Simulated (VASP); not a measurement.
# Si11CO24 (a cell with a defect) in VASP: a series of runs

The runs below take Si11CO24 (a cell with a defect) through single point, with PBE.

Program: VASP 6.6.1. These are calculated values, not measurements. Logs are shortened: lines on timing, memory, paths and dates and some standing lists are left out, and cuts for length are marked.

### Step 1. The cell of the first run

The cell holds a defect, 36 atoms: a = 7.453 Å, b = 7.453 Å, c = 10.037 Å, α = 70.32°, β = 70.32°, γ = 71.35°.

### Step 2. Single point, PBE

File INCAR:

```
  PREC = Accurate
  ENCUT = 520
  EDIFF = 1E-6
  ISMEAR = -1
  SIGMA = 0.01
  LREAL = Auto
  LASPH = T
  NELM = 120
  ALGO = Normal
  ISIF = 2
  LWAVE = F
  LCHARG = F
  GGA = PE
  NBANDS = 120
  NELECT = 191.0
  GGA_COMPAT = F
```

File KPOINTS:

```
Automatic mesh
0
Gamma
  1 1 1
  0.25 0.25 0.25
```

File POSCAR:

```
Si11CO24
1.0
   -2.5092378800      4.3461275100      5.5095130900
    5.0184757700      0.0000000000      5.5095130900
    5.0184757700      8.6922550100      0.0000000000
Si O C
11 24 1
Direct
    0.4155285412      0.9392733885      0.0210548320
    0.9014971874      0.4268797091      0.3165123743
    0.0053040618      0.0065659261      0.2567971153
    0.4984568100      0.5024267666      0.0037027188
    0.1071725790      0.5817132401      0.4713881851
    0.5960733486      0.0769590613      0.1943097153
    0.4101600846      0.8988081856      0.5252294072
    0.9163797591      0.4120794181      0.8038864837
   -0.0076889775     -0.0064629791      0.7465674175
    0.0677802537      0.5777477659      0.9793105473
    0.5752488389      0.0897292983      0.6837557180
    0.0348890628      0.4509004847      0.4067412971
    0.5738243345      0.9943417869      0.0710409660
    0.0576952585      0.8116765599      0.3868687936
    0.5408669842      0.3164982227      0.1422645908
    0.1941920006      0.0130394112      0.1159371426
    0.6652340577      0.5133927699      0.3859149533
    0.3502050249      0.5035576674      0.4449510889
    0.8201128049      0.9982964226      0.2097344246
    0.4705603317      0.7019568986      0.0481895088
    0.9471636139      0.1974954603      0.3209497778
    0.4461261975     -0.0022038377      0.3506054420
    0.9479536660      0.5639755074      0.1503963256
    0.0112507072      0.4284588339      0.9218780440
    0.5479473451      0.9667753920      0.5873286312
    0.0108876774      0.8023853915      0.8838749252
    0.5252209485      0.3296799805      0.6131625586
    0.1831692692     -0.0288581340      0.6084932197
    0.6786363358      0.4855665443      0.8568169960
    0.3018369166      0.5074823799      0.9652862093
    0.8017129743      1.0217881783      0.6906555924
    0.4527666718      0.6554389229      0.5650464767
    0.9748497420      0.1856251355      0.7966993824
    0.4296881673      0.0472454623      0.8476414243
    0.9990710999      0.5530262399      0.6442778255
    0.5000857983      0.4992783260      0.5020051911
```

Potentials or basis: VASP PAW PBE potentials, release 64 (Si, O, C).

Started as:

```sh
cat potpaw_PBE.64/Si/POTCAR potpaw_PBE.64/O/POTCAR potpaw_PBE.64/C/POTCAR > POTCAR
mpirun -np 1 vasp_std > vasp.out
```

OUTCAR:

```text
PREC = Accurate
   ENCUT = 520
   EDIFF = 1E-6
   ISMEAR = -1
   LREAL = Auto
   LASPH = T
   NELM = 120
   ISIF = 2
   GGA = PE
   NELECT = 191.0

 ion  position               nearest neighbor table
   1  0.416  0.939  0.021-  16 1.63  20 1.63  13 1.63  34 1.64   6 3.09  11 3.12
   2  0.901  0.427  0.317-  21 1.62  23 1.62  12 1.63  17 1.66  10 3.12
   3  0.005  0.007  0.257-  16 1.62  19 1.63  21 1.63  14 1.63
   4  0.498  0.502  0.004-  30 1.62  20 1.62  15 1.63  29 1.64   8 3.09   6 3.10
   5  0.107  0.582  0.471-  14 1.62  35 1.62  12 1.63  18 1.67   8 3.14
   6  0.596  0.077  0.194-  19 1.63  13 1.63  22 1.64  15 1.64   1 3.09   4 3.10   7 3.13
   7  0.410  0.899  0.525-  28 1.62  22 1.62  25 1.64  32 1.67   6 3.13
   8  0.916  0.412  0.804-  24 1.62  33 1.62  29 1.63  35 1.63   4 3.09  10 3.10   5 3.14
   9  0.992  0.994  0.747-  26 1.62  33 1.63  31 1.63  28 1.63
  10  0.068  0.578  0.979-  30 1.62  26 1.62  24 1.63  23 1.63   8 3.10   2 3.12
  11  0.575  0.090  0.684-  31 1.62  34 1.63  25 1.63  27 1.65   1 3.12
  12  0.035  0.451  0.407-   5 1.63   2 1.63
  13  0.574  0.994  0.071-   6 1.63   1 1.63
  14  0.058  0.812  0.387-   5 1.62   3 1.63
  15  0.541  0.316  0.142-   4 1.63   6 1.64
  16  0.194  0.013  0.116-   3 1.62   1 1.63
  17  0.665  0.513  0.386-  36 1.38   2 1.66
[... 16 lines left out ...]
  34  0.430  0.047  0.848-  11 1.63   1 1.64
  35  0.999  0.553  0.644-   5 1.62   8 1.63
  36  0.500  0.499  0.502-  27 1.38  17 1.38  32 1.40  18 1.40

  LATTYP: Found a base centered monoclinic cell.
 ALAT       =    12.1080154062
 B/A-ratio  =     0.7178926287
 C/A-ratio  =     0.8289510050
 COS(beta)  =    -0.4144755031

  Lattice vectors:

 A1 = (   2.5092378800,  -4.3461275100,  -5.5095130900)
 A2 = (  -5.0184757700,   0.0000000000,  -5.5095130900)
 A3 = (   5.0184757700,   8.6922550100,   0.0000000000)

Analysis of symmetry for initial positions (statically):
=====================================================================
 Subroutine PRICEL returns:
 Original cell was already a primitive cell.

 Routine SETGRP: Setting up the symmetry group for a
 base centered monoclinic supercell.

 Subroutine GETGRP returns: Found  1 space group operations
 (whereof  1 operations were pure point group operations)
 out of a pool of  4 trial point group operations.

The static configuration has the point symmetry C_1 .

Analysis of symmetry for dynamics (positions and initial velocities):
=====================================================================
 Subroutine PRICEL returns:
 Original cell was already a primitive cell.

 Routine SETGRP: Setting up the symmetry group for a
 base centered monoclinic supercell.

 Subroutine GETGRP returns: Found  1 space group operations
 (whereof  1 operations were pure point group operations)
 out of a pool of  4 trial point group operations.

The dynamic configuration has the point symmetry C_1 .

 Subroutine INISYM returns: Found  1 space group operations
 (whereof  1 operations are pure point group operations),
 and found     1 'primitive' translations

----------------------------------------------------------------------------------------

                                     Primitive cell

  volume of cell :     480.6705

  direct lattice vectors                    reciprocal lattice vectors
    -2.509237880  4.346127510  5.509513090    -0.099631845  0.057522473  0.090752121
     5.018475770  0.000000000  5.509513090     0.099631845 -0.057522473  0.090752121
     5.018475770  8.692255010  0.000000000     0.049815923  0.086283709 -0.045376061

  length of vectors
     7.452505187  7.452505186 10.036951540     0.146530839  0.146530839  0.109478269

  position of ions in fractional coordinates (direct lattice)
     0.415528541  0.939273388  0.021054832
     0.901497187  0.426879709  0.316512374
     0.005304062  0.006565926  0.256797115
     0.498456810  0.502426767  0.003702719
     0.107172579  0.581713240  0.471388185
     0.596073349  0.076959061  0.194309715
[... 28 lines left out ...]
     0.999071100  0.553026240  0.644277825
     0.500085798  0.499278326  0.502005191

  ion indices of the primitive-cell ions
   primitive index   ion index
                 1           1
                 2           2
                 3           3
                 4           4
                 5           5
                 6           6
[... 28 lines left out ...]
                35          35
                36          36

----------------------------------------------------------------------------------------

 KPOINTS: Automatic mesh

Automatic generation of k-mesh.
 Grid dimensions read from file:
 generate k-points for:    1    1    1

 Generating k-lattice:

  Cartesian coordinates                     Fractional coordinates (reciprocal lattice)
    -0.099631845  0.057522473  0.090752121     1.000000000  0.000000000  0.000000000
     0.099631845 -0.057522473  0.090752121     0.000000000  1.000000000  0.000000000
     0.049815923  0.086283709 -0.045376061     0.000000000  0.000000000  1.000000000

  Length of vectors
     0.146530839  0.146530839  0.109478269

  Shift w.r.t. Gamma in fractional coordinates (k-lattice)
     0.250000000  0.250000000  0.250000000

 Subroutine IBZKPT returns following result:
 ===========================================

 Found      1 irreducible k-points:

 Following reciprocal coordinates:
            Coordinates               Weight
  0.250000  0.250000  0.250000      2.000000
   k-points           NKPTS =      1   k-points in BZ     NKDIM =      1   number of bands    NBANDS=    120
   number of dos      NEDOS =    301   number of ions     NIONS =     36
   total plane-waves  NPLWV = 250880
   dimension x,y,z NGX =    56 NGY =   56 NGZ =   80
   dimension x,y,z NGXF=   112 NGYF=  112 NGZF=  160
   ions per type =              11  24   1
   NGX,Y,Z   is equivalent  to a cutoff of  12.49, 12.49, 13.25 a.u.
   NGXF,Y,Z  is equivalent  to a cutoff of  24.98, 24.98, 26.50 a.u.
 SYSTEM =  unknown system
   PREC   = accura    normal or accurate (medium, high low for compatibility)
   ISTART =      0    job   : 0-new  1-cont  2-samecut
   ICHARG =      2    charge: 1-file 2-atom 10-const
   ISPIN  =      1    spin polarized calculation?
   LNONCOLLINEAR =      F non collinear calculations
   LSORBIT =      F    spin-orbit coupling
   LASPH  =      T    aspherical Exc in radial PAW
   ENCUT  =  520.0 eV  38.22 Ry    6.18 a.u.  13.86 13.86 18.66*2*pi/ulx,y,z
   NELM   =    120;   NELMIN=  2; NELMDL= -5     # of ELM steps
   EDIFF  = 0.1E-05   stopping-criterion for ELM
   LREAL  =      T    real-space projection
   EDIFFG = 0.1E-04   stopping-criterion for IOM
   NSW    =      0    number of steps for IOM
   IBRION =     -1    ionic relax: 0-MD 1-quasi-New 2-CG
   NFREE  =      0    steps in history (QN), initial steepest desc. (CG)
   ISIF   =      2    stress and relaxation
   ISYM   =      2    0-nonsym 1-usesym 2-fastsym
   POTIM  = 0.5000    time-step for ionic-motion
   TEBEG  =    0.0;   TEEND  =   0.0 temperature during run
   PSTRESS=    0.0 pullay stress
   NELECT =     191.0000    total number of electrons
   NUPDOWN=      -1.0000    fix difference up-down
   EMIN   =  10.00;   EMAX   =-10.00  energy-range for DOS
   EFERMI =   0.00;   METHOD = LEGACY
   ISMEAR =    -1;   SIGMA  =   0.01  broadening in eV -4-tet -1-fermi 0-gaus
   EFERMI_NEDOS =   21; number of points for ismear=-14 and -15
   IALGO  =     38    algorithm
   IMIX   =      4    mixing-type and parameters
     AMIX     =   0.40;   BMIX     =  1.00
     AMIX_MAG =   1.60;   BMIX_MAG =  1.00
  volume/ion in A,a.u.               =      13.35        90.10
  Fermi-wavevector in a.u.,A,eV,Ry     =   1.203567  2.274411 19.709025  1.448573
  Thomas-Fermi vector in A             =   2.339316
   LORBIT       =      0    0 simple, 1 ext, 2 COOP (PROOUT), +10 PAW based schemes
   GGA     = PE    functional components
   LHFCALC =     F    Hartree Fock is set to
   AEXX    =    0.0000 exact exchange contribution
   IVDW    =     0    specifies the selected vdW correction
   LEPSILON=     F    determine dielectric tensor
   LRPA    =     F    only Hartree local field effects (RPA)
 non-spin polarized calculation
  energy-cutoff  :      520.00
  volume of cell :      480.67
 maximum number of plane-waves:     12926
 NGX is ok and might be reduce to    56
   NGX = 27   NGY = 27   NGZ = 37

 number of electron     191.0000008 magnetization

 Free energy of the ion-electron system (eV)
  ---------------------------------------------------
  ext. energy  EPLUGINS =         0.00000000
  ---------------------------------------------------
  free energy    TOTEN  =      -282.24700029 eV

  energy without entropy =     -282.22737604  energy(sigma->0) =     -282.23718816

 E-fermi :   0.4135     XC(G=0):  -8.7840

 val. band max:        0.4098465930   @ k =   0.2500   0.2500   0.2500
 cond. band min:       6.6185489046   @ k =   0.2500   0.2500   0.2500
 fundamental gap:      6.2087023116
 Fermi energy:         0.4135248076

 k-point     1 :       0.2500    0.2500    0.2500
  band No.  band energies     occupation
      1     -21.1452      2.00000
      2     -18.6279      2.00000
      3     -18.4644      2.00000
      4     -18.3114      2.00000
      5     -18.2517      2.00000
      6     -18.2066      2.00000
[... 99 lines left out ...]
    106       9.3435      0.00000
    107       9.3989      0.00000
 [bands above 107 left out]

------------------------ aborting loop because EDIFF is reached ----------------------------------------

  FORCE on cell =-STRESS in cart. coord.  units (eV):
  Direction    XX          YY          ZZ          XY          YZ          ZX
  --------------------------------------------------------------------------------------
  -------------------------------------------------------------------------------------
  Total      -13.6957610    -12.2996518    -14.7447021      0.8883043      0.8328545     -0.9907634
  in kB      -45.6508895    -40.9973603    -49.1472339      2.9609077      2.7760814     -3.3024256
  external PRESSURE =     -45.2651612 kB  Pullay stress =       0.0000000 kB

 VOLUME and BASIS-vectors are now :
 -----------------------------------------------------------------------------
  energy-cutoff  :      520.00
  volume of cell :      480.67
      direct lattice vectors                 reciprocal lattice vectors
    -2.509237880  4.346127510  5.509513090    -0.099631845  0.057522473  0.090752121
     5.018475770  0.000000000  5.509513090     0.099631845 -0.057522473  0.090752121
     5.018475770  8.692255010  0.000000000     0.049815923  0.086283709 -0.045376061

 POSITION                                       TOTAL-FORCE (eV/Angst)
 -----------------------------------------------------------------------------------
      3.77672      1.98895      7.46430         0.000711     -0.010536     -0.003787
      1.46862      6.66923      7.31871         0.037480      0.005544     -0.010571
      1.30837      2.25520      0.06540        -0.004768      0.016586     -0.001823
      1.28925      2.19854      5.51438         0.003697     -0.014561     -0.009778
      5.01604      4.56321      3.79543        -0.020812      0.013214      0.007622
     -0.13433      4.27960      3.70808        -0.025654     -0.001095     -0.002837
[... 28 lines left out ...]
      3.50173      9.94232      8.55130        -0.009791      0.017343     -0.027566
      3.77008      6.53699      5.50601        -0.000236     -0.006151      0.000166
 -----------------------------------------------------------------------------------
    total drift:                                0.014232      0.005371      0.002204

  FREE ENERGIE OF THE ION-ELECTRON SYSTEM (eV)
  ---------------------------------------------------
  free  energy   TOTEN  =      -282.2470002880 eV

  energy  without entropy=     -282.2273760398  energy(sigma->0) =     -282.23718816
```

It took 8.1 min on 1 thread of Intel Xeon 8259CL, shared host; peak memory 0.5 GiB.

Results:

```
Free energy   : -282.2470 eV
Largest force : 0.134 eV/Å
```

Forces in eV/Å, atoms in the order of the input:
```
Si   0.001 -0.011 -0.004
Si   0.037  0.006 -0.011
Si  -0.005  0.017 -0.002
Si   0.004 -0.015 -0.010
Si  -0.021  0.013  0.008
Si  -0.026 -0.001 -0.003
Si  -0.008  0.009 -0.018
Si  -0.017 -0.007  0.006
Si   0.014  0.001  0.009
Si   0.003  0.024  0.007
Si   0.007 -0.018  0.017
O    0.016 -0.003  0.018
O    0.006  0.006  0.001
O   -0.007 -0.021 -0.001
O   -0.013  0.003 -0.006
O    0.006  0.009 -0.011
O   -0.108  0.006  0.080
O    0.050 -0.082 -0.073
O    0.021  0.011  0.010
O    0.016 -0.014  0.015
O   -0.005 -0.012  0.012
O   -0.005  0.002  0.012
O   -0.036 -0.011 -0.001
O    0.012 -0.017  0.014
O    0.010 -0.010 -0.008
O   -0.011 -0.009 -0.003
O   -0.032  0.056 -0.070
O    0.003  0.013 -0.008
O    0.005  0.017  0.000
O    0.022 -0.005 -0.004
O    0.002  0.011  0.004
O    0.082  0.024  0.059
O   -0.003 -0.014 -0.009
O   -0.015  0.013 -0.001
O   -0.010  0.017 -0.028
C    0.000 -0.006  0.000
```

Caveat: the k points lie up to 0.92 Å⁻¹ apart, too coarse for converged energies and pressures of a metal; the cell carries a net charge on a neutralising background, which shifts energy and pressure; the cell is charged against a uniform background, so pressure and absolute levels hang on convention; an odd number of electrons without spin polarisation forces a metal; a magnetic or distorted state may lie lower.

(Continued in part 2 of 2.)
